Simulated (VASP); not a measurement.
A run of VASP 6.6.1:

Contents of INCAR:

```
SYSTEM = B4Ir4Pd3
ALGO = Normal
EDIFF = 1E-6
ENCUT = 520
GGA = PE
ISIF = 2
ISMEAR = -1
LASPH = .TRUE.
LCHARG = .FALSE.
LREAL = .FALSE.
LWAVE = .FALSE.
NBANDS = 50
NELM = 80
PREC = Accurate
SIGMA = 0.1
```

The input KPOINTS:

```
k-points
0
G
  3 3 3
  0 0 0
```

Contents of POSCAR:

```
B4Ir4Pd3
1.0
    0.0000000000      4.4244870000      3.3399300000
    0.0000000000     -4.4244870000      3.3399300000
    5.1105330000      0.0000000000     -3.3399300000
B Pd Ir
4 3 4
Direct
    0.6988840922      0.3210592732      0.9803685839
    0.3482005810      0.7326808609      0.0313298045
    0.4678677061      0.5794917203      0.5233385637
    0.0722187617      0.9453649592      0.4798973023
    0.8710675754      0.5467495245      0.7372731964
    0.8056908380      0.1402665753      0.2742074065
    1.2716322060      0.1158444277      1.2157808197
    0.6556709509      0.6257208120      0.2747104852
    0.3535205838      0.3825510680      0.7380791788
    0.1356714538      0.6078767061      0.2348048628
    0.3839244485      0.9003018274      0.7657713980
```

Potentials or basis: VASP PAW PBE potentials, release 64 (B, Pd, Ir).

Run with:

```bash
$ cat potpaw_PBE.64/B/POTCAR potpaw_PBE.64/Pd/POTCAR potpaw_PBE.64/Ir/POTCAR > POTCAR
$ mpirun -np 1 vasp_std > vasp.out
```

Hardware: 1 thread of Intel(R) Xeon(R) Platinum 8488C (Sapphire Rapids), on a shared host.

Question: How long does it take, and how much memory?

Answer: It took 2.7 min on 1 thread of Intel(R) Xeon(R) Platinum 8488C (Sapphire Rapids) (shared host), peak memory 0.32 GiB. Counts: scf iterations 17, k points 14.
